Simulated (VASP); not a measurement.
# Converging a slab model of a single sheet of MoS2, part 2 of 4

Aim: find which settings matter for a slab model of a single sheet of MoS2, and what they cost.

VASP 6.6.1, plane waves and PAW; the level of theory is named at each step.

So far, highest filled level below the vacuum (eV): step 2 (the base run) 5.96; step 3 (another mesh, mesh points along a 3, k-mesh 3×3×1) 5.89.

## (4) Another mesh, mesh points along a 6, k-mesh 6×6×1

Level of this step: PBEsol, no spin polarisation; plane waves and PAW (S, Mo) (VASP).

Contents of INCAR:

```
SYSTEM = MoS2
PREC = Normal
ENCUT = 350
EDIFF = 1E-06
NELM = 120
ISMEAR = 0
SIGMA = 0.05
LREAL = .FALSE.
ALGO = Normal
GGA = PS
NBANDS = 15
LORBIT = 11
LWAVE = .FALSE.
LCHARG = .FALSE.
KPAR = 4
IDIPOL = 3
LDIPOL = .TRUE.
DIPOL = 0.5 0.5 0.5
LVHAR = .TRUE.
LVACPOTAV = .TRUE.
```

Contents of POSCAR:

```
MoS2
1.0
    3.1690000000      0.0000000000      0.0000000000
   -1.5845000000      2.7444345050      0.0000000000
    0.0000000000      0.0000000000     18.1302960000
S Mo
2 1
Direct
    0.6666666670      0.3333333330      0.5863277690
    0.6666666670      0.3333333330      0.4136722310
    0.3333333330      0.6666666670      0.5000000000
```

Contents of KPOINTS:

```
Automatic mesh
0
Gamma
6 6 1
0 0 0
```

The projector-augmented-wave data sets are S and Mo (PBE family, release 64).

Launch:

```
$ mpirun -np 4 vasp_std
```

What it wrote:

```text
[banner, memory and clock lines left out]
running    4 mpi-ranks, on    1 nodes
[...]
[... a notice as in an earlier step ...]

 LDA part: xc-table for (Slater+PW92), standard interpolation
 POSCAR, INCAR and KPOINTS ok, starting setup
[...]
entering main loop
       N       E                     dE             d eps       ncg     rms          rms(c)
DAV:   1     0.100450786866E+03    0.10045E+03   -0.52904E+03   210   0.660E+02
DAV:   2    -0.138474744137E+02   -0.11430E+03   -0.10274E+03   296   0.167E+02
DAV:   3    -0.246947316020E+02   -0.10847E+02   -0.10694E+02   280   0.605E+01
DAV:   4    -0.249224982825E+02   -0.22777E+00   -0.22750E+00   274   0.102E+01
[...]
DAV:  20    -0.233596148653E+02   -0.59904E-05   -0.26459E-07   210   0.288E-03    0.664E-04
DAV:  21    -0.233596167866E+02   -0.19213E-05   -0.10018E-07   196   0.131E-03    0.471E-04
DAV:  22    -0.233596171809E+02   -0.39438E-06   -0.15998E-08   189   0.605E-04
 [... a notice as in an earlier step ...]

   1 F= -.23359617E+02 E0= -.23359617E+02  d E =-.702586E-14
```

Wall time 2.6 s (4 MPI ranks of Intel Xeon 6975P-C (Granite Rapids), shared host); peak memory 0.55 GiB.

OUTCAR, selected parts (step 4):

```text
  Total       -1.1886933     -1.1886933     -0.9143009      0.0000000      0.0000000     -0.0000000
  in kB      -12.0781497    -12.0781497     -9.2900856      0.0000000      0.0000000     -0.0000000
  external PRESSURE =     -11.1487950 kB  Pullay stress =       0.0000000 kB

 POSITION                                       TOTAL-FORCE (eV/Angst)
 -----------------------------------------------------------------------------------
      1.58450      0.91481     10.63030        -0.000000      0.000000     -0.270832
      1.58450      0.91481      7.50000        -0.000000     -0.000000      0.270832
     -0.00000      1.82962      9.06515         0.000000      0.000000      0.000000
 -----------------------------------------------------------------------------------
    total drift:                               -0.000002      0.000001      0.000000

  FREE ENERGIE OF THE ION-ELECTRON SYSTEM (eV)
  ---------------------------------------------------
  free  energy   TOTEN  =       -23.3596171809 eV

  energy  without entropy=      -23.3596171809  energy(sigma->0) =      -23.35961718

[... 1 part as in an earlier step ...]

[... 2 further parts left out ...]
[key lines of the parts left out:]
E-fermi :  -1.9619
```

Against the base run its depth below the vacuum changes by -0.00 eV and the energy by +0.4 meV an atom.

## (5) Another mesh, mesh points along a 12, k-mesh 12×12×1

INCAR is that of step 4.

POSCAR is that of step 4.

Contents of KPOINTS:

```
Automatic mesh
0
Gamma
12 12 1
0 0 0
```

Launch:

```
$ mpirun -np 4 vasp_std
```

What it wrote:

```text
[... set-up lines as in an earlier step ...]
 entering main loop
       N       E                     dE             d eps       ncg     rms          rms(c)
DAV:   1     0.101255253894E+03    0.10126E+03   -0.53189E+03   570   0.663E+02
DAV:   2    -0.146924460885E+02   -0.11595E+03   -0.10852E+03   879   0.163E+02
DAV:   3    -0.247346137404E+02   -0.10042E+02   -0.99267E+01   773   0.581E+01
DAV:   4    -0.249260743352E+02   -0.19146E+00   -0.19110E+00   697   0.945E+00
[...]
DAV:  20    -0.233608838235E+02   -0.61474E-05   -0.27627E-07   565   0.296E-03    0.614E-04
DAV:  21    -0.233608858480E+02   -0.20246E-05   -0.10565E-07   565   0.139E-03    0.533E-04
DAV:  22    -0.233608863456E+02   -0.49760E-06   -0.20845E-08   530   0.683E-04
 [... a notice as in an earlier step ...]

   1 F= -.23360886E+02 E0= -.23360886E+02  d E =-.292471E-12
```

It took 3.8 s on 4 MPI ranks; peak memory 0.62 GiB; 13 s of CPU time.

From OUTCAR (step 5):

```text
  Total       -1.1876753     -1.1876753     -0.9259557     -0.0000000     -0.0000000      0.0000000
  in kB      -12.0678055    -12.0678055     -9.4085084     -0.0000000     -0.0000000      0.0000000
  external PRESSURE =     -11.1813731 kB  Pullay stress =       0.0000000 kB

 POSITION                                       TOTAL-FORCE (eV/Angst)
 -----------------------------------------------------------------------------------
      1.58450      0.91481     10.63030        -0.000000     -0.000000     -0.274538
      1.58450      0.91481      7.50000        -0.000000      0.000000      0.274538
     -0.00000      1.82962      9.06515         0.000000      0.000000      0.000000
 -----------------------------------------------------------------------------------
    total drift:                               -0.000002      0.000001      0.000000

  FREE ENERGIE OF THE ION-ELECTRON SYSTEM (eV)
  ---------------------------------------------------
  free  energy   TOTEN  =       -23.3608863456 eV

  energy  without entropy=      -23.3608863456  energy(sigma->0) =      -23.36088635

[... 1 part as in an earlier step ...]

[... 2 further parts left out ...]
[key lines of the parts left out:]
E-fermi :  -1.9902
```

Against the base run its depth below the vacuum changes by +0.00 eV and the energy by +0.0 meV an atom.

## (6) The series together

Times are for 4 MPI ranks of Intel Xeon 6975P-C (Granite Rapids), shared host. Results by setting:

```csv
no.,mesh points along a,highest filled level below the vacuum (eV),energy at zero smearing (eV),time,memory (GiB)
1,3,5.890,-23.40,1.6 s,0.41
2,6,5.961,-23.36,2.6 s,0.55
3,12,5.963,-23.36,3.8 s,0.62
```

## (7) Another vacuum, vacuum width 5

Too little vacuum lets the faces of neighbouring images overlap, and too much only costs plane waves.

INCAR is that of step 5.

Contents of POSCAR:

```
MoS2
1.0
    3.1690000000      0.0000000000      0.0000000000
   -1.5845000000      2.7444345050      0.0000000000
    0.0000000000      0.0000000000      8.1302960100
S Mo
2 1
Direct
    0.6666666670      0.3333333330      0.6925081206
    0.6666666670      0.3333333330      0.3074918794
    0.3333333330      0.6666666670      0.5000000000
```

Contents of KPOINTS:

```
Automatic mesh
0
Gamma
9 9 1
0 0 0
```

Launch:

```
$ mpirun -np 4 vasp_std
```

What it wrote:

```text
[... set-up lines as in an earlier step ...]
 entering main loop
       N       E                     dE             d eps       ncg     rms          rms(c)
DAV:   1     0.678291129450E+02    0.67829E+02   -0.63678E+03   376   0.749E+02
DAV:   2    -0.201672228306E+02   -0.87996E+02   -0.83130E+02   502   0.180E+02
DAV:   3    -0.248287657212E+02   -0.46615E+01   -0.46343E+01   444   0.453E+01
DAV:   4    -0.249037764333E+02   -0.75011E-01   -0.74988E-01   479   0.636E+00
DAV:   5    -0.249059007580E+02   -0.21243E-02   -0.21243E-02   472   0.103E+00    0.259E+01
DAV:   6    -0.237378773808E+02    0.11680E+01   -0.44624E+00   437   0.161E+01    0.854E+00
DAV:   7    -0.234955752383E+02    0.24230E+00   -0.19736E+00   438   0.125E+01    0.718E+00
DAV:   8    -0.233289984187E+02    0.16658E+00   -0.27902E-01   444   0.463E+00    0.114E+00
DAV:   9    -0.233293506654E+02   -0.35225E-03   -0.38318E-02   458   0.137E+00    0.387E-01
DAV:  10    -0.233286725230E+02    0.67814E-03   -0.44186E-03   395   0.519E-01    0.123E-01
DAV:  11    -0.233289843178E+02   -0.31179E-03   -0.47148E-04   409   0.196E-01    0.574E-02
DAV:  12    -0.233292703666E+02   -0.28605E-03   -0.37093E-04   374   0.118E-01    0.383E-02
DAV:  13    -0.233293035142E+02   -0.33148E-04   -0.54556E-05   395   0.556E-02    0.239E-02
DAV:  14    -0.233293072267E+02   -0.37125E-05   -0.76052E-06   451   0.247E-02    0.120E-02
DAV:  15    -0.233293071774E+02    0.49330E-07   -0.17371E-06   357   0.112E-02
 -----------------------------------------------------------------------------
|                                                                             |
|           W    W    AA    RRRRR   N    N  II  N    N   GGGG   !!!           |
|           W    W   A  A   R    R  NN   N  II  NN   N  G    G  !!!           |
|           W    W  A    A  R    R  N N  N  II  N N  N  G       !!!           |
|           W WW W  AAAAAA  RRRRR   N  N N  II  N  N N  G  GGG   !            |
|           WW  WW  A    A  R   R   N   NN  II  N   NN  G    G                |
|           W    W  A    A  R    R  N    N  II  N    N   GGGG   !!!           |
|                                                                             |
|     The minimum charge density times volume of the cell along the axis      |
|     of the dipole correction is larger 1E-1, which could mean that your     |
|     workfunction is not accurate as there is no field free region in        |
|     your cell. Please consider either increasing the size of your cell      |
|     along the dipole correction (vacuum dimension) or perhaps               |
|     increasing the precision of your calculation.                           |
|                                                                             |
 -----------------------------------------------------------------------------

 [... a notice as in an earlier step ...]

   1 F= -.23329307E+02 E0= -.23329307E+02  d E =-.948582E-11
 -----------------------------------------------------------------------------
|                                                                             |
|           W    W    AA    RRRRR   N    N  II  N    N   GGGG   !!!           |
|           W    W   A  A   R    R  NN   N  II  NN   N  G    G  !!!           |
|           W    W  A    A  R    R  N N  N  II  N N  N  G       !!!           |
|           W WW W  AAAAAA  RRRRR   N  N N  II  N  N N  G  GGG   !            |
|           WW  WW  A    A  R   R   N   NN  II  N   NN  G    G                |
|           W    W  A    A  R    R  N    N  II  N    N   GGGG   !!!           |
|                                                                             |
|     The minimum charge density times volume of the cell along the axis      |
|     of the dipole correction is larger 1E-1, which could mean that your     |
|     workfunction is not accurate as there is no field free region in        |
|     your cell. Please consider either increasing the size of your cell      |
|     along the dipole correction (vacuum dimension) or perhaps               |
|     increasing the precision of your calculation.                           |
|                                                                             |
 -----------------------------------------------------------------------------

 [... a notice as in an earlier step ...]
```

It took 1.6 s on 4 MPI ranks; peak memory 0.51 GiB.

Parts of OUTCAR (step 7):

```text
   ENCUT  =  350.0 eV  25.72 Ry    5.07 a.u.   4.83  4.83 12.40*2*pi/ulx,y,z

   NELECT =      18.0000    total number of electrons

 dipolmoment           0.000000      0.000000     -0.000000 electrons x Angstroem

 E-fermi :   2.6137

 k-point     1 :       0.0000    0.0000    0.0000
  band No.  band energies     occupation
    ...
      5      -0.1802      2.00000
      6       0.7526      2.00000
      7       0.9581      2.00000
      8       0.9581      2.00000
      9       2.2574      2.00000
     10       5.2488      0.00000
     11       5.2488      0.00000
     12       5.4817      0.00000
     13       5.4817      0.00000
     14       8.0556      0.00000
    ...

  Total       -1.2786677     -1.2786677     -0.5444236      0.0000000      0.0000000      0.0000000
  in kB      -28.9725560    -28.9725560    -12.3357644      0.0000000      0.0000000      0.0000000
  external PRESSURE =     -23.4269588 kB  Pullay stress =       0.0000000 kB

 POSITION                                       TOTAL-FORCE (eV/Angst)
 -----------------------------------------------------------------------------------
      1.58450      0.91481      5.63030        -0.000000      0.000000     -0.277632
      1.58450      0.91481      2.50000         0.000000     -0.000000      0.277632
     -0.00000      1.82962      4.06515        -0.000000     -0.000000     -0.000000
 -----------------------------------------------------------------------------------
    total drift:                               -0.000003      0.000002      0.000000

  FREE ENERGIE OF THE ION-ELECTRON SYSTEM (eV)
  ---------------------------------------------------
  free  energy   TOTEN  =       -23.3293071774 eV

  energy  without entropy=      -23.3293071774  energy(sigma->0) =      -23.32930718

[... 2 parts as in an earlier step ...]

[... 14 further parts left out ...]
```

This step gave:

```
electronic cycles              : 15
free energy (TOTEN)            : -23.33 eV
Fermi energy                   : 2.614 eV
gap on the k-mesh              : 1.733 eV
least direct gap on the k-mesh : 1.733 eV
```

Force by atom:

```csv
atom,x (eV/Å),y (eV/Å),z (eV/Å),size
S1,0.000,0.000,-0.278,0.278
S2,0.000,0.000,0.278,0.278
Mo3,0.000,0.000,0.000,0.000
```

The program found no flat vacuum in this gap and printed no vacuum level, so no level below the vacuum can be given.

## (8) Another vacuum, vacuum width 8

INCAR is that of step 7.

Contents of POSCAR:

```
MoS2
1.0
    3.1690000000      0.0000000000      0.0000000000
   -1.5845000000      2.7444345050      0.0000000000
    0.0000000000      0.0000000000     11.1302960100
S Mo
2 1
Direct
    0.6666666670      0.3333333330      0.6406205193
    0.6666666670      0.3333333330      0.3593794807
    0.3333333330      0.6666666670      0.5000000000
```

KPOINTS is that of step 7.

Launch:

```
$ mpirun -np 4 vasp_std
```

What it wrote:

```text
[... set-up lines as in an earlier step ...]
 entering main loop
       N       E                     dE             d eps       ncg     rms          rms(c)
DAV:   1     0.835950882083E+02    0.83595E+02   -0.59052E+03   360   0.711E+02
DAV:   2    -0.175521741444E+02   -0.10115E+03   -0.94288E+02   494   0.178E+02
DAV:   3    -0.247860660019E+02   -0.72339E+01   -0.71617E+01   451   0.536E+01
DAV:   4    -0.249277681059E+02   -0.14170E+00   -0.14164E+00   458   0.843E+00
[...]
DAV:  15    -0.233610515408E+02   -0.41372E-05   -0.36777E-05   402   0.501E-02    0.111E-02
DAV:  16    -0.233610543389E+02   -0.27981E-05   -0.62842E-06   402   0.158E-02    0.501E-03
DAV:  17    -0.233610552564E+02   -0.91748E-06   -0.36103E-07   369   0.393E-03
 [... a notice as in an earlier step ...]

   1 F= -.23361055E+02 E0= -.23361055E+02  d E =-.212650E-10
```

The job ended after 2 s (4 MPI ranks; peak memory 0.51 GiB; 5.3 s of CPU time).

OUTCAR, selected parts (step 8):

```text
  Total       -1.1904136     -1.1904136     -0.9205218      0.0000000      0.0000000      0.0000000
  in kB      -19.7027407    -19.7027407    -15.2357151      0.0000000      0.0000000      0.0000000
  external PRESSURE =     -18.2137322 kB  Pullay stress =       0.0000000 kB

 POSITION                                       TOTAL-FORCE (eV/Angst)
 -----------------------------------------------------------------------------------
      1.58450      0.91481      7.13030        -0.000000     -0.000000     -0.273400
      1.58450      0.91481      4.00000         0.000000     -0.000000      0.273400
     -0.00000      1.82962      5.56515        -0.000000      0.000000      0.000000
 -----------------------------------------------------------------------------------
    total drift:                               -0.000003      0.000002      0.000000

  FREE ENERGIE OF THE ION-ELECTRON SYSTEM (eV)
  ---------------------------------------------------
  free  energy   TOTEN  =       -23.3610552564 eV

  energy  without entropy=      -23.3610552563  energy(sigma->0) =      -23.36105526

[... 1 part as in an earlier step ...]

[... 2 further parts left out ...]
[key lines of the parts left out:]
E-fermi :   0.3452
```

Against the base run its depth below the vacuum changes by -0.02 eV and the energy by -0.0 meV an atom.

## (9) Another vacuum, vacuum width 24

INCAR is that of step 8.

Contents of POSCAR:

```
MoS2
1.0
    3.1690000000      0.0000000000      0.0000000000
   -1.5845000000      2.7444345050      0.0000000000
    0.0000000000      0.0000000000     27.1302960100
S Mo
2 1
Direct
    0.6666666670      0.3333333330      0.5576900453
    0.6666666670      0.3333333330      0.4423099547
    0.3333333330      0.6666666670      0.5000000000
```

KPOINTS is that of step 8.

Launch:

```
$ mpirun -np 4 vasp_std
```

What it wrote:

```text
[... set-up lines as in an earlier step ...]
 entering main loop
       N       E                     dE             d eps       ncg     rms          rms(c)
DAV:   1     0.119250165891E+03    0.11925E+03   -0.50467E+03   360   0.635E+02
DAV:   2    -0.117574521731E+02   -0.13101E+03   -0.12219E+03   629   0.152E+02
DAV:   3    -0.246968420775E+02   -0.12939E+02   -0.12805E+02   486   0.611E+01
DAV:   4    -0.249253005987E+02   -0.22846E+00   -0.22768E+00   451   0.101E+01
[...]
DAV:  22    -0.233606570379E+02   -0.45289E-05   -0.22057E-07   341   0.245E-03    0.143E-03
DAV:  23    -0.233606583194E+02   -0.12815E-05   -0.75502E-08   411   0.185E-03    0.100E-03
DAV:  24    -0.233606585549E+02   -0.23548E-06   -0.12905E-08   348   0.688E-04
 [... a notice as in an earlier step ...]

   1 F= -.23360659E+02 E0= -.23360659E+02  d E =-.476247E-17
```

It took 4.6 s on 4 MPI ranks; peak memory 0.71 GiB; 16 s of CPU time.

OUTCAR, selected parts (step 9):

```text
  Total       -1.1878862     -1.1878862     -0.9247308      0.0000000     -0.0000000     -0.0000000
  in kB       -8.0659549     -8.0659549     -6.2790836      0.0000000     -0.0000000     -0.0000000
  external PRESSURE =      -7.4703311 kB  Pullay stress =       0.0000000 kB

 POSITION                                       TOTAL-FORCE (eV/Angst)
 -----------------------------------------------------------------------------------
      1.58450      0.91481     15.13030        -0.000000      0.000000     -0.274475
      1.58450      0.91481     12.00000         0.000000     -0.000000      0.274475
     -0.00000      1.82962     13.56515         0.000000      0.000000      0.000000
 -----------------------------------------------------------------------------------
    total drift:                               -0.000002      0.000001     -0.000000

  FREE ENERGIE OF THE ION-ELECTRON SYSTEM (eV)
  ---------------------------------------------------
  free  energy   TOTEN  =       -23.3606585549 eV

  energy  without entropy=      -23.3606585549  energy(sigma->0) =      -23.36065855

[... 1 part as in an earlier step ...]

[... 2 further parts left out ...]
[key lines of the parts left out:]
E-fermi :  -3.1766
```

Against the base run its depth below the vacuum changes by +0.00 eV and the energy by +0.1 meV an atom.

## (10) Comparing the runs

Times are for 4 MPI ranks of Intel Xeon 6975P-C (Granite Rapids), shared host. Results by setting:

```csv
no.,vacuum width,electronic cycles,free energy (TOTEN) (eV),time,memory (GiB)
1,5,15,-23.33,1.6 s,0.51
2,8,17,-23.36,2 s,0.51
3,24,24,-23.36,4.6 s,0.71
```

(Continued in part 3 of 4.)

[Lines on the potential files, build, host, timing and source positions are cut from VASP's logs without a mark.]

[Logs are printed without paths, hosts, clocks, repeated set-up lines and the standing remarks that a program may print on its own settings, such as how far it seeks lower states.]

[Hosts, paths, dates, database ids (printed as entryN), source tags and the programs' standing remarks are cut or masked in the printed files.]

[In band tables of VASP the shares of atoms and orbitals are scaled to a sum of 1 inside the atoms' spheres.]

[Runs that stopped without an error message from VASP are left out.]
